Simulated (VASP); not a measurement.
A run of VASP 6.6.1:

File INCAR:

```
ALGO = Normal
EDIFF = 1E-7
ENCUT = 520
GGA = PE
ISIF = 2
ISMEAR = -1
LASPH = T
LCHARG = F
LREAL = F
LWAVE = F
NBANDS = 18
NELM = 100
PREC = Accurate
SIGMA = 0.05
```

Contents of KPOINTS:

```
k-points
0
Gamma
  6 6 6
```

POSCAR

```
BaCd
1.0
    4.2519734000      0.0000000000      0.0000000000
    0.0000000000      4.2519734000      0.0000000000
    0.0000000000      0.0000000000      4.2519734000
Ba Cd
1 1
Direct
   -0.0039600000     -0.0081550000      0.0059360000
    0.5010380000      0.5018200000      0.4928180000
```

Potentials or basis: VASP PAW PBE potentials, release 64 (Ba_sv, Cd).

The run is started by

```sh
$ cat potpaw_PBE.64/Ba_sv/POTCAR potpaw_PBE.64/Cd/POTCAR > POTCAR
$ mpirun -np 1 vasp_std > vasp.out
```

Hardware: 1 thread of Intel(R) Xeon(R) Platinum 8488C (Sapphire Rapids), on a shared host.

Q: Estimate the wall time of this run.

A: Run time: 98 s on 1 thread of Intel(R) Xeon(R) Platinum 8488C (Sapphire Rapids) (shared host), peak memory 0.29 GiB. Counts: scf iterations 15, k points 112.
